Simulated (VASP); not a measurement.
Here is a VASP 6.6.1 calculation.

Contents of INCAR:

```
SYSTEM = InPt3
PREC = Accurate
ENCUT = 520
EDIFF = 1E-6
ISMEAR = -1
SIGMA = 0.05
LREAL = .FALSE.
LASPH = .TRUE.
NELM = 100
ALGO = Normal
ISIF = 2
LWAVE = .FALSE.
LCHARG = .TRUE.
GGA = PS
LELF = .TRUE.
LVHAR = .TRUE.
NBANDS = 30
```

File KPOINTS:

```
regular mesh
0
G
  10 10 10
  0 0 0
```

Contents of POSCAR:

```
InPt3
1.0
    3.9612340929      0.0000000000      0.0000000000
    0.0000000000      3.9612340929      0.0000000000
    0.0000000000      0.0000000000      3.9612340929
In Pt
1 3
Direct
    0.0000000000      0.0000000000      0.0000000000
    0.5000000000      0.5000000000      0.0000000000
    0.0000000000      0.5000000000      0.5000000000
    0.5000000000      0.0000000000      0.5000000000
```

Potentials or basis: VASP PAW PBE potentials, release 64 (In_d, Pt).

Launch:

```bash
$ cat potpaw_PBE.64/In_d/POTCAR potpaw_PBE.64/Pt/POTCAR > POTCAR
$ mpirun -np 1 vasp_std > vasp.out
```

Question: What does it give for the band gap on the k mesh?

Answer: Zero (an odd number of electrons rules out a gap without spin polarisation).

Question: Estimate the pressure.

Answer: 5.7 GPa.

Caveat: the cell stands under pressure; the PAW data sets were made with another functional, which shifts forces and pressure a little; spin-orbit coupling is left out, which moves the levels of the heavy elements.

The PBEsol single point behind this (4 atoms in its input) took 2.5 min (wall time) on one MPI rank of Intel Xeon 8259CL. The host was shared, so the time is rough.
